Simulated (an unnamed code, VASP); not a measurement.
# KTaO3 in two plane-wave programs

Wanted: the spread between two codes on one cell, functional and k mesh.

Calculated with the unnamed code; plane waves, with VASP 6.6.1 beside it; relaxation of cell and atoms at r2SCAN.

## Step 1: Starting point

The structure is cubic, space group Pm-3m (No. 221). Conventional cell: a = 3.988 Å, b = 3.988 Å, c = 3.988 Å, α = 90.00°, β = 90.00°, γ = 90.00°. Ta has 6 O at 1.99 Å nearest. Nearest to K lie 12 O at 2.82 Å. Nearest to O lie 2 Ta at 1.99 Å and 4 K at 2.82 Å. Farther neighbours and most contacts between anions are not listed.

Structure file:

```cif
data_structure
_symmetry_space_group_name_H-M 'P 1'
_symmetry_Int_Tables_number 1
_cell_length_a 3.9883
_cell_length_b 3.9883
_cell_length_c 3.9883
_cell_angle_alpha 90.000
_cell_angle_beta 90.000
_cell_angle_gamma 90.000
_cell_volume 63.44
loop_
_atom_site_label
_atom_site_type_symbol
_atom_site_fract_x
_atom_site_fract_y
_atom_site_fract_z
_atom_site_occupancy
Ta1 Ta 0.00000 0.00000 0.00000 1
K2 K 0.50000 0.50000 0.50000 1
O3 O 0.00000 0.00000 0.50000 1
O4 O 0.00000 0.50000 0.00000 1
O5 O 0.50000 0.00000 0.00000 1
```

## Step 2: VASP: relaxation of cell and atoms, r2SCAN

The relaxed volume is the usual yardstick between codes: its relative difference is about their pressure difference at one cell divided by the bulk modulus.

Lines of VASP's logs that name or quote its potential files are left out.

Input file INCAR:

```
SYSTEM = KTaO3
PREC = Accurate
ENCUT = 520
EDIFF = 1E-07
NELM = 100
ISMEAR = 0
SIGMA = 0.03
LREAL = .FALSE.
ALGO = Normal
METAGGA = R2SCAN
LASPH = .TRUE.
NBANDS = 25
LORBIT = 11
LWAVE = .FALSE.
LCHARG = .FALSE.
KPAR = 4
IBRION = 2
NSW = 50
ISIF = 3
EDIFFG = -0.002
```

Input file POSCAR:

```
KTaO3
1.0
    3.9883000000      0.0000000000      0.0000000000
    0.0000000000      3.9883000000      0.0000000000
    0.0000000000      0.0000000000      3.9883000000
Ta K O
1 1 3
Direct
    0.0000000000      0.0000000000      0.0000000000
    0.5000000000      0.5000000000      0.5000000000
    0.0000000000      0.0000000000      0.5000000000
    0.0000000000      0.5000000000      0.0000000000
    0.5000000000      0.0000000000      0.0000000000
```

Input file KPOINTS:

```
Automatic mesh
0
Gamma
6 6 6
0 0 0
```

Potentials, in the order of the species: Ta_pv, K_sv and O (PBE family, release 64).

Started as:

```console
mpirun -np 4 vasp_std
```

Numbers of over 12 decimals in the logs are rounded to 6 here.

Output:

```text
[banner, memory and clock lines left out]
running    4 mpi-ranks, on    1 nodes
 distrk:  each k-point on    1 cores,    4 groups
 distr:  one band on    1 cores,    1 groups

 POSCAR found type information on POSCAR TaK O
 POSCAR found :  3 types and       5 ions
|                                                                             |
|               ----> ADVICE to this user running VASP <----                  |
|                                                                             |
|     You enforced a specific xc type in the INCAR file but a different       |
|     [... a line on the potential file left out ...]
|     I HOPE YOU KNOW WHAT YOU ARE DOING!                                     |
|                                                                             |

 LDA part: xc-table for (None), standard interpolation
 POSCAR, INCAR and KPOINTS ok, starting setup
 FFT: planning ... GRIDC
 FFT: planning ... GRID_SOFT
 FFT: planning ... GRID
 WAVECAR not read
 entering main loop
       N       E                     dE             d eps       ncg     rms          rms(c)
DAV:   1     0.278316793207E+03    0.27832E+03   -0.21730E+04  1000   0.156E+03
DAV:   2    -0.872404740457E+02   -0.36556E+03   -0.35579E+03  1181   0.440E+02
DAV:   3    -0.106352742370E+03   -0.19112E+02   -0.19034E+02  1487   0.983E+01
DAV:   4    -0.107100780429E+03   -0.74804E+00   -0.74673E+00  1646   0.122E+01
DAV:   5    -0.107105572914E+03   -0.47925E-02   -0.47918E-02  1390   0.964E-01    0.348E+01
DAV:   6    -0.868197756782E+02    0.20286E+02   -0.26365E+01  1406   0.413E+01    0.125E+01
DAV:   7    -0.871362863675E+02   -0.31651E+00   -0.16377E+00  1245   0.842E+00    0.751E+00
DAV:   8    -0.872022530359E+02   -0.65967E-01   -0.54928E-01  1257   0.564E+00    0.214E+00
DAV:   9    -0.871612787156E+02    0.40974E-01   -0.15624E-01  1283   0.248E+00    0.415E-01
DAV:  10    -0.871623906748E+02   -0.11120E-02   -0.56857E-03  1394   0.608E-01    0.218E-01
DAV:  11    -0.871619634488E+02    0.42723E-03   -0.55886E-03  1311   0.445E-01    0.755E-02
DAV:  12    -0.871618788195E+02    0.84629E-04   -0.31290E-04  1332   0.125E-01    0.334E-02
DAV:  13    -0.871618689630E+02    0.98566E-05   -0.34870E-05  1350   0.380E-02    0.728E-03
DAV:  14    -0.871618673004E+02    0.16625E-05   -0.40280E-06  1311   0.119E-02    0.128E-03
DAV:  15    -0.871618672437E+02    0.56763E-07   -0.18299E-07  1134   0.299E-03
   1 F= -.87161867E+02 E0= -.87161867E+02  d E =-.871619E+02
 curvature:   0.00 expect dE= 0.000E+00 dE for cont linesearch  0.000E+00
 trial: gam= 0.00000 g(F)=  0.000E+00 g(S)=  0.679E-02 ort = 0.000E+00 (trialstep = 0.100E+01)
 search vector abs. value=  0.679E-02
 bond charge predicted
       N       E                     dE             d eps       ncg     rms          rms(c)
DAV:   1    -0.871992670976E+02   -0.37400E-01   -0.11752E+00  1133   0.101E+01    0.182E+00
DAV:   2    -0.871678868644E+02    0.31380E-01   -0.10303E-01  1289   0.229E+00    0.883E-01
DAV:   3    -0.871609989671E+02    0.68879E-02   -0.11043E-02  1338   0.964E-01    0.226E-01
DAV:   4    -0.871603517876E+02    0.64718E-03   -0.31108E-03  1519   0.395E-01    0.107E-01
DAV:   5    -0.871603800600E+02   -0.28272E-04   -0.13797E-04  1687   0.700E-02    0.416E-02
DAV:   6    -0.871603782852E+02    0.17748E-05   -0.49708E-05  1700   0.462E-02    0.148E-02
DAV:   7    -0.871603777327E+02    0.55256E-06   -0.22816E-06  1482   0.117E-02    0.369E-03
DAV:   8    -0.871603773212E+02    0.41145E-06   -0.20701E-07  1130   0.331E-03    0.102E-03
DAV:   9    -0.871603774089E+02   -0.87658E-07   -0.59542E-08   917   0.206E-03
   2 F= -.87160377E+02 E0= -.87160377E+02  d E =0.148983E-02
 trial-energy change:    0.001490  1 .order    0.001397   -0.006793    0.009587
 step:   0.4065(harm=  0.4147)  dis= 0.00000  next Energy=   -87.163242 (dE=-0.137E-02)
 bond charge predicted
       N       E                     dE             d eps       ncg     rms          rms(c)
DAV:   1    -0.871770067640E+02   -0.16629E-01   -0.41340E-01  1146   0.598E+00    0.108E+00
DAV:   2    -0.871658041471E+02    0.11203E-01   -0.36111E-02  1216   0.137E+00    0.520E-01
DAV:   3    -0.871633833881E+02    0.24208E-02   -0.38784E-03  1337   0.577E-01    0.128E-01
DAV:   4    -0.871631842840E+02    0.19910E-03   -0.10897E-03  1480   0.230E-01    0.617E-02
DAV:   5    -0.871632166710E+02   -0.32387E-04   -0.43788E-05  1632   0.400E-02    0.264E-02
DAV:   6    -0.871632321107E+02   -0.15440E-04   -0.18667E-05  1700   0.269E-02    0.857E-03
DAV:   7    -0.871632322717E+02   -0.16106E-06   -0.71623E-07  1353   0.659E-03    0.219E-03
DAV:   8    -0.871632326172E+02   -0.34550E-06   -0.52534E-08   954   0.220E-03    0.557E-04
DAV:   9    -0.871632325687E+02    0.48499E-07   -0.19318E-08   899   0.123E-03
   3 F= -.87163233E+02 E0= -.87163233E+02  d E =-.136533E-02
 curvature:  -0.21 expect dE=-0.479E-07 dE for cont linesearch -0.479E-07
 trial: gam=-0.00580 g(F)=  0.350E-66 g(S)=  0.231E-06 ort = 0.396E-04 (trialstep = 0.881E+00)
 search vector abs. value=  0.108E-09
 reached required accuracy - stopping structural energy minimisation
```

OUTCAR, selected parts (step 2):

```text
ion  position               nearest neighbor table
   1  0.000  0.000  0.000-   3 1.99   4 1.99   5 1.99   3 1.99   4 1.99   5 1.99   2 3.45   2 3.45
                             2 3.45   2 3.45   2 3.45   2 3.45   2 3.45   2 3.45
   2  0.500  0.500  0.500-   3 2.82   4 2.82   5 2.82   4 2.82   5 2.82   3 2.82   5 2.82   5 2.82
                             3 2.82   4 2.82   4 2.82   3 2.82   1 3.45   1 3.45   1 3.45   1 3.45
   3  0.000  0.000  0.500-   1 1.99   1 1.99   2 2.82   2 2.82   2 2.82   2 2.82
   4  0.000  0.500  0.000-   1 1.99   1 1.99   2 2.82   2 2.82   2 2.82   2 2.82
   5  0.500  0.000  0.000-   1 1.99   1 1.99   2 2.82   2 2.82   2 2.82   2 2.82

  LATTYP: Found a simple cubic cell.
 ALAT       =     3.9883000000

 Subroutine GETGRP returns: Found 48 space group operations
 (whereof 48 operations were pure point group operations)

The static configuration has the point symmetry O_h .

 Found     20 irreducible k-points:

   k-points           NKPTS =     20   k-points in BZ     NKDIM =     20   number of bands    NBANDS=     25

   dimension x,y,z NGX =    30 NGY =   30 NGZ =   30
   dimension x,y,z NGXF=    60 NGYF=   60 NGZF=   60

   ENCUT  =  520.0 eV  38.22 Ry    6.18 a.u.   7.42  7.42  7.42*2*pi/ulx,y,z

   NELECT =      38.0000    total number of electrons

 k-points in reciprocal lattice and weights: Automatic mesh
   0.00000000  0.00000000  0.00000000       0.005
   0.16666667  0.00000000  0.00000000       0.028
   0.33333333  0.00000000  0.00000000       0.028
   0.50000000  0.00000000  0.00000000       0.014
   0.16666667  0.16666667  0.00000000       0.056
   0.33333333  0.16666667  0.00000000       0.111
   0.50000000  0.16666667  0.00000000       0.056
   0.33333333  0.33333333  0.00000000       0.056
   0.50000000  0.33333333  0.00000000       0.056
[...]
0.50000000  0.50000000  0.33333333       0.028
   0.50000000  0.50000000  0.50000000       0.005

 average (electrostatic) potential at core
       1 -46.7520       2 -36.3824       3 -75.6381       4 -75.6381       5 -75.6381

 E-fermi :   1.5732

 k-point     1 :       0.0000    0.0000    0.0000
  band No.  band energies     occupation
    ...
     15       0.2949      2.00000
     16       0.2949      2.00000
     17       0.7262      2.00000
     18       0.7262      2.00000
     19       0.7262      2.00000
     20       3.9645      0.00000
     21       3.9645      0.00000
     22       3.9645      0.00000
     23       8.3837      0.00000
     24       8.3838      0.00000
    ...

 k-point     2 :       0.1667    0.0000    0.0000
  band No.  band energies     occupation
    ...
     15      -0.0811      2.00000
     16       0.0658      2.00000
     17       0.1771      2.00000
     18       0.6130      2.00000
     19       0.6130      2.00000
     20       4.0009      0.00000
     21       4.7355      0.00000
     22       4.7355      0.00000
     23       8.3927      0.00000
     24       9.0452      0.00000
    ...

 k-point     3 :       0.3333    0.0000    0.0000
  band No.  band energies     occupation
    ...
     15      -0.7119      2.00000
     16      -0.5561      2.00000
     17      -0.0444      2.00000
     18       0.5268      2.00000
     19       0.5268      2.00000
     20       4.0761      0.00000
     21       6.0972      0.00000
     22       6.0972      0.00000
     23       8.4071      0.00000
     24       9.9072      0.00000
    ...

  Total        0.0028267      0.0028267      0.0028267      0.0000000      0.0000000     -0.0000000
  in kB        0.0709825      0.0709825      0.0709825      0.0000000      0.0000000     -0.0000000
  external PRESSURE =       0.0709825 kB  Pullay stress =       0.0000000 kB

  energy-cutoff  :      520.00
  volume of cell :       63.80
      direct lattice vectors                 reciprocal lattice vectors
     3.995878295  0.000000000 -0.000000000     0.250257872 -0.000000000 -0.000000000
     0.000000000  3.995878295 -0.000000000    -0.000000000  0.250257872 -0.000000000
     0.000000000  0.000000000  3.995878295     0.000000000  0.000000000  0.250257872

 POSITION                                       TOTAL-FORCE (eV/Angst)
 -----------------------------------------------------------------------------------
      0.00000      0.00000      0.00000         0.000000     -0.000000      0.000000
      1.99794      1.99794      1.99794        -0.000000      0.000000      0.000000
      0.00000      0.00000      1.99794         0.000000      0.000000      0.000000
      0.00000      1.99794     -0.00000         0.000000     -0.000000      0.000000
      1.99794      0.00000     -0.00000         0.000000     -0.000000      0.000000
 -----------------------------------------------------------------------------------
    total drift:                                0.000000     -0.000000      0.000000

  FREE ENERGIE OF THE ION-ELECTRON SYSTEM (eV)
  ---------------------------------------------------
  free  energy   TOTEN  =       -87.1632325687 eV

  energy  without entropy=      -87.1632325687  energy(sigma->0) =      -87.16323257

 reached required accuracy - stopping structural energy minimisation

 total charge
# of ion       s       p       d       tot
------------------------------------------
    1        0.359   6.351   2.001   8.711
    2        1.963   5.701   0.044   7.708
    3        1.567   3.545   0.000   5.111
    4        1.567   3.545   0.000   5.111
    5        1.567   3.545   0.000   5.111
--------------------------------------------------
tot          7.021  22.686   2.045  31.753

[... 3 further parts left out ...]
```

CONTCAR:

```
KTaO3
   1.00000000000000
     3.9958782953754910    0.0000000000000000   -0.0000000000000000
     0.0000000000000000    3.9958782953754910   -0.0000000000000000
     0.0000000000000000    0.0000000000000000    3.9958782953754910
  Ta              K               O
     1     1     3
Direct
     0.0000000000000000    0.0000000000000000    0.0000000000000000
     0.5000000000000000    0.5000000000000000    0.5000000000000000
     0.0000000000000000    0.0000000000000000    0.5000000000000000
     0.0000000000000000    0.5000000000000000    0.0000000000000000
     0.5000000000000000    0.0000000000000000    0.0000000000000000
```

[end of part 1 of 2]

[Lines on the potential files, build, host, timing and source positions are cut from VASP's logs without a mark.]

[Logs are printed without paths, hosts, clocks, repeated set-up lines and the standing remarks that a program may print on its own settings, such as how far it seeks lower states.]

[Hosts, paths, dates, database ids (printed as entryN), source tags and the programs' standing remarks are cut or masked in the printed files.]
